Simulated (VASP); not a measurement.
# Ti2CuSb3 (P-4m2) in VASP: single point with PBEsol

Aim: the single point of Ti2CuSb3 with PBEsol.

All numbers are computed with VASP 6.6.1; they aren't measurements. Logs are shortened: lines on timing, memory, paths and dates and some standing lists are left out, and cuts for length are marked.

## (1) The cell of the first run

The structure is tetragonal, space group P-4m2 (No. 115). Conventional cell: a = 3.974 Å, b = 3.974 Å, c = 8.662 Å, α = 90.00°, β = 90.00°, γ = 90.00°. Ti (site symmetry 2mm) has 7 Sb at 2.96 to 3.18 Å and 2 Cu at 3.02 Å and 4 Ti at 3.97 Å within 4.0 Å. Cu (site symmetry -4m2) has 8 Sb at 2.81 to 3.77 Å and 4 Ti at 3.02 Å within 3.8 Å. Within 4.0 Å of Sb (site symmetry 2mm) lie 5 Ti at 2.96 to 3.18 Å and 10 Sb at 3.60 to 3.97 Å and 2 Cu at 3.77 Å. Sb (site symmetry -4m2) has 4 Cu at 2.81 Å and 4 Ti at 3.02 Å and 4 Sb at 3.77 Å within 3.8 Å.

## (2) Single point, PBEsol (equal strain along all axes, cell held: +6.0 %, then relaxed in part)

INCAR reads:

```
PREC = Accurate
ENCUT = 820
EDIFF = 1E-6
ISMEAR = 0
SIGMA = 0.1
LREAL = F
LASPH = T
NELM = 120
ALGO = Normal
ISIF = 2
LWAVE = F
LCHARG = F
GGA = PS
NBANDS = 53
GGA_COMPAT = F
```

KPOINTS reads:

```
regular mesh
0
Gamma
  10 10 6
```

POSCAR reads:

```
Ti2CuSb3
1.0
    3.9736446677      0.0000000000      0.0000000000
    0.0000000000      3.9736446677      0.0000000000
    0.0000000000      0.0000000000      8.6617137110
Ti Cu Sb
2 1 3
Direct
    0.0000000000      0.5000000000      0.7371546153
    0.5000000000      0.0000000000      0.2628453847
    0.0000000000      0.0000000000      0.0000000000
    0.0000000000      0.5000000000      0.3702378503
    0.5000000000      0.0000000000      0.6297621497
    0.5000000000      0.5000000000      0.0000000000
```

Potentials or basis: VASP PAW PBE potentials, release 64 (Ti_sv, Cu_sv_GW, Sb_d_GW).

Started as:

```bash
cat potpaw_PBE.64/Ti_sv/POTCAR potpaw_PBE.64/Cu_sv_GW/POTCAR potpaw_PBE.64/Sb_d_GW/POTCAR > POTCAR
mpirun -np 1 vasp_std > vasp.out
```

OUTCAR:

```text
PREC = Accurate
   ENCUT = 820
   EDIFF = 1E-6
   ISMEAR = 0
   LREAL = F
   LASPH = T
   NELM = 120
   ISIF = 2
   GGA = PS

 ion  position               nearest neighbor table
   1  0.000  0.500  0.737-   5 2.96   5 2.96   5 2.96   5 2.96   6 3.02   6 3.02
   2  0.500  0.000  0.263-   4 2.96   4 2.96   4 2.96   4 2.96   6 3.02   6 3.02
   3  0.000  0.000  0.000-   6 2.81   6 2.81   6 2.81   6 2.81
   4  0.000  0.500  0.370-   2 2.96   2 2.96   2 2.96   2 2.96
   5  0.500  0.000  0.630-   1 2.96   1 2.96   1 2.96   1 2.96
   6  0.500  0.500  0.000-   3 2.81   3 2.81   3 2.81   3 2.81   2 3.02   1 3.02   1 3.02   2 3.02

  LATTYP: Found a simple tetragonal cell.
 ALAT       =     3.9736446677
 C/A-ratio  =     2.1797907048

  Lattice vectors:

 A1 = (   3.9736446677,   0.0000000000,   0.0000000000)
 A2 = (   0.0000000000,   3.9736446677,   0.0000000000)
 A3 = (   0.0000000000,   0.0000000000,   8.6617137110)

Analysis of symmetry for initial positions (statically):
=====================================================================
 Subroutine PRICEL returns:
 Original cell was already a primitive cell.

 Routine SETGRP: Setting up the symmetry group for a
 simple tetragonal supercell.

 Subroutine GETGRP returns: Found  8 space group operations
 (whereof  8 operations were pure point group operations)
 out of a pool of 16 trial point group operations.

The static configuration has the point symmetry D_2d.

Analysis of symmetry for dynamics (positions and initial velocities):
=====================================================================
 Subroutine PRICEL returns:
 Original cell was already a primitive cell.

 Routine SETGRP: Setting up the symmetry group for a
 simple tetragonal supercell.

 Subroutine GETGRP returns: Found  8 space group operations
 (whereof  8 operations were pure point group operations)
 out of a pool of 16 trial point group operations.

The dynamic configuration has the point symmetry D_2d.

 Subroutine INISYM returns: Found  8 space group operations
 (whereof  8 operations are pure point group operations),
 and found     1 'primitive' translations

----------------------------------------------------------------------------------------

                                     Primitive cell

  volume of cell :     136.7672

  direct lattice vectors                    reciprocal lattice vectors
     3.973644668  0.000000000  0.000000000     0.251658133  0.000000000  0.000000000
     0.000000000  3.973644668  0.000000000     0.000000000  0.251658133  0.000000000
     0.000000000  0.000000000  8.661713711     0.000000000  0.000000000  0.115450595

  length of vectors
     3.973644668  3.973644668  8.661713711     0.251658133  0.251658133  0.115450595

  position of ions in fractional coordinates (direct lattice)
     0.000000000  0.500000000  0.737154615
     0.500000000  0.000000000  0.262845385
     0.000000000  0.000000000  0.000000000
     0.000000000  0.500000000  0.370237850
     0.500000000  0.000000000  0.629762150
     0.500000000  0.500000000  0.000000000

  ion indices of the primitive-cell ions
   primitive index   ion index
                 1           1
                 2           2
                 3           3
                 4           4
                 5           5
                 6           6

----------------------------------------------------------------------------------------

 KPOINTS: regular mesh

Automatic generation of k-mesh.
 Grid dimensions read from file:
 generate k-points for:   10   10    6

 Generating k-lattice:

  Cartesian coordinates                     Fractional coordinates (reciprocal lattice)
     0.025165813  0.000000000  0.000000000     0.100000000  0.000000000  0.000000000
     0.000000000  0.025165813  0.000000000     0.000000000  0.100000000  0.000000000
     0.000000000  0.000000000  0.019241766     0.000000000  0.000000000  0.166666667

  Length of vectors
     0.025165813  0.025165813  0.019241766

  Shift w.r.t. Gamma in fractional coordinates (k-lattice)
     0.000000000  0.000000000  0.000000000

 Subroutine IBZKPT returns following result:
 ===========================================

 Found     84 irreducible k-points:

 Following reciprocal coordinates:
            Coordinates               Weight
  0.000000  0.000000  0.000000      1.000000
  0.100000  0.000000  0.000000      4.000000
  0.200000  0.000000  0.000000      4.000000
  0.300000  0.000000  0.000000      4.000000
  0.400000  0.000000  0.000000      4.000000
  0.500000  0.000000  0.000000      2.000000
[... 16 lines left out ...]
  0.100000  0.000000  0.166667      8.000000
  0.200000  0.000000  0.166667      8.000000
 [... further k-points ...]
   k-points           NKPTS =     84   k-points in BZ     NKDIM =     84   number of bands    NBANDS=     53
   number of dos      NEDOS =    301   number of ions     NIONS =      6
   total plane-waves  NPLWV = 134400
   dimension x,y,z NGX =    40 NGY =   40 NGZ =   84
   dimension x,y,z NGXF=    80 NGYF=   80 NGZF=  168
   ions per type =               2   1   3
   NGX,Y,Z   is equivalent  to a cutoff of  16.73, 16.73, 16.12 a.u.
   NGXF,Y,Z  is equivalent  to a cutoff of  33.47, 33.47, 32.24 a.u.
 SYSTEM =  unknown system
   PREC   = accura    normal or accurate (medium, high low for compatibility)
   ISTART =      0    job   : 0-new  1-cont  2-samecut
   ICHARG =      2    charge: 1-file 2-atom 10-const
   ISPIN  =      1    spin polarized calculation?
   LNONCOLLINEAR =      F non collinear calculations
   LSORBIT =      F    spin-orbit coupling
   LASPH  =      T    aspherical Exc in radial PAW
   ENCUT  =  820.0 eV  60.27 Ry    7.76 a.u.   9.28  9.28 20.22*2*pi/ulx,y,z
   NELM   =    120;   NELMIN=  2; NELMDL= -5     # of ELM steps
   EDIFF  = 0.1E-05   stopping-criterion for ELM
   LREAL  =      F    real-space projection
   EDIFFG = 0.1E-04   stopping-criterion for IOM
   NSW    =      0    number of steps for IOM
   IBRION =     -1    ionic relax: 0-MD 1-quasi-New 2-CG
   NFREE  =      0    steps in history (QN), initial steepest desc. (CG)
   ISIF   =      2    stress and relaxation
   ISYM   =      2    0-nonsym 1-usesym 2-fastsym
   POTIM  = 0.5000    time-step for ionic-motion
   TEBEG  =    0.0;   TEEND  =   0.0 temperature during run
   PSTRESS=    0.0 pullay stress
   NELECT =      88.0000    total number of electrons
   NUPDOWN=      -1.0000    fix difference up-down
   EMIN   =  10.00;   EMAX   =-10.00  energy-range for DOS
   EFERMI =   0.00;   METHOD = LEGACY
   ISMEAR =     0;   SIGMA  =   0.10  broadening in eV -4-tet -1-fermi 0-gaus
   EFERMI_NEDOS =   21; number of points for ismear=-14 and -15
   IALGO  =     38    algorithm
   IMIX   =      4    mixing-type and parameters
     AMIX     =   0.40;   BMIX     =  1.00
     AMIX_MAG =   1.60;   BMIX_MAG =  1.00
  volume/ion in A,a.u.               =      22.79       153.83
  Fermi-wavevector in a.u.,A,eV,Ry     =   1.413324  2.670795 27.177433  1.997485
  Thomas-Fermi vector in A             =   2.534981
   LORBIT       =      0    0 simple, 1 ext, 2 COOP (PROOUT), +10 PAW based schemes
   GGA     = PS    functional components
   LHFCALC =     F    Hartree Fock is set to
   AEXX    =    0.0000 exact exchange contribution
   IVDW    =     0    specifies the selected vdW correction
   LEPSILON=     F    determine dielectric tensor
   LRPA    =     F    only Hartree local field effects (RPA)
 non-spin polarized calculation
 Gauss-broadening in eV      SIGMA  =   0.10
  energy-cutoff  :      820.00
  volume of cell :      136.77
 maximum number of plane-waves:      7336
 NGX is ok and might be reduce to    40
   NGX = 19   NGY = 19   NGZ = 41

 number of electron      87.9999986 magnetization

 Free energy of the ion-electron system (eV)
  ---------------------------------------------------
  ext. energy  EPLUGINS =         0.00000000
  ---------------------------------------------------
  free energy    TOTEN  =       -35.95562999 eV

  energy without entropy =      -35.92951685  energy(sigma->0) =      -35.94257342

 E-fermi :   5.8663     XC(G=0): -10.8945

 val. band max:        5.8660835857   @ k =   0.2000   0.2000   0.5000
 cond. band min:       5.8669151148   @ k =   0.1000   0.1000   0.1667
 fundamental gap:      0.0008315291
 Fermi energy:         5.8662912864

 k-point     1 :       0.0000    0.0000    0.0000
  band No.  band energies     occupation
      1    -106.1527      2.00000
      2     -63.6977      2.00000
      3     -63.6977      2.00000
      4     -63.6624      2.00000
      5     -51.2546      2.00000
      6     -51.2546      2.00000
[... 45 lines left out ...]
     52       7.7455      0.00000
     53       8.7331      0.00000

 k-point     2 :       0.1000    0.0000    0.0000
  band No.  band energies     occupation
      1    -106.1527      2.00000
      2     -63.6976      2.00000
      3     -63.6976      2.00000
      4     -63.6624      2.00000
      5     -51.2546      2.00000
      6     -51.2545      2.00000
[... 45 lines left out ...]
     52       8.0635      0.00000
     53       8.8083      0.00000

 k-point     3 :       0.2000    0.0000    0.0000
  band No.  band energies     occupation
      1    -106.1527      2.00000
      2     -63.6977      2.00000
      3     -63.6977      2.00000
      4     -63.6624      2.00000
      5     -51.2544      2.00000
      6     -51.2544      2.00000
[... 45 lines left out ...]
     52       8.7294      0.00000
     53       8.8975      0.00000
[... 1065 lines left out ...]
 k-point    23 :       0.1000    0.0000    0.1667
  band No.  band energies     occupation
      1    -106.1527      2.00000
      2     -63.6976      2.00000
      3     -63.6976      2.00000
      4     -63.6623      2.00000
      5     -51.2546      2.00000
      6     -51.2545      2.00000
[... 45 lines left out ...]
     52       7.9768      0.00000
     53       8.8052      0.00000

 k-point    24 :       0.2000    0.0000    0.1667
  band No.  band energies     occupation
      1    -106.1527      2.00000
      2     -63.6977      2.00000
      3     -63.6977      2.00000
      4     -63.6623      2.00000
      5     -51.2544      2.00000
      6     -51.2544      2.00000
[... 45 lines left out ...]
     52       8.4648      0.00000
     53       9.0195      0.00000

 [... further k-points ...]
[... 5 lines left out ...]
  --------------------------------------------------------------------------------------
  -------------------------------------------------------------------------------------
  Total      -10.8752446    -10.8752446    -10.3284735      0.0000000      0.0000000      0.0000000
  in kB     -127.3995030   -127.3995030   -120.9942794      0.0000000      0.0000000      0.0000000
  external PRESSURE =    -125.2644285 kB  Pullay stress =       0.0000000 kB

 VOLUME and BASIS-vectors are now :
 -----------------------------------------------------------------------------
  energy-cutoff  :      820.00
  volume of cell :      136.77
      direct lattice vectors                 reciprocal lattice vectors
     3.973644668  0.000000000  0.000000000     0.251658133  0.000000000  0.000000000
     0.000000000  3.973644668  0.000000000     0.000000000  0.251658133  0.000000000
     0.000000000  0.000000000  8.661713711     0.000000000  0.000000000  0.115450595

 POSITION                                       TOTAL-FORCE (eV/Angst)
 -----------------------------------------------------------------------------------
      0.00000      1.98682      6.38502         0.000000     -0.000000      0.003159
      1.98682      0.00000      2.27669         0.000000      0.000000     -0.003159
      0.00000      0.00000      0.00000         0.000000     -0.000000      0.000000
      0.00000      1.98682      3.20689         0.000000     -0.000000      0.005535
      1.98682      0.00000      5.45482         0.000000     -0.000000     -0.005535
      1.98682      1.98682      0.00000         0.000000     -0.000000      0.000000
 -----------------------------------------------------------------------------------
    total drift:                               -0.000000     -0.000000      0.000000

  FREE ENERGIE OF THE ION-ELECTRON SYSTEM (eV)
  ---------------------------------------------------
  free  energy   TOTEN  =       -35.9556299904 eV

  energy  without entropy=      -35.9295168494  energy(sigma->0) =      -35.94257342
```

Run time: 28 min. Hardware: 1 thread of Intel Xeon 6975P-C (Granite Rapids), shared host; peak memory 1.3 GiB.

What came out:

| Quantity | Value |
| --- | --- |
| Free energy | -35.9556 eV |
| Pressure | -12.5 GPa |
| Largest force | 0.006 eV/Å |
| Band gap on the k mesh | zero (bands 44 and 45 overlap by 1.70 eV) |

Forces on the atoms (eV/Å):
```
Ti   0.000  0.000  0.003
Ti   0.000  0.000 -0.003
Cu   0.000  0.000  0.000
Sb   0.000  0.000  0.006
Sb   0.000  0.000 -0.006
Sb   0.000  0.000  0.000
```

Stress tensor (GPa, compression positive):
```
-12.74   0.00   0.00
  0.00 -12.74   0.00
  0.00   0.00 -12.10
```

Caveat: the cell differs from its parent crystal (equal strain along all axes, cell held: +6.0 %, then relaxed in part); the cell stands under tension; the PAW data sets were made with another functional, which shifts forces and pressure a little; spin-orbit coupling is left out, which moves the levels of the heavy elements.
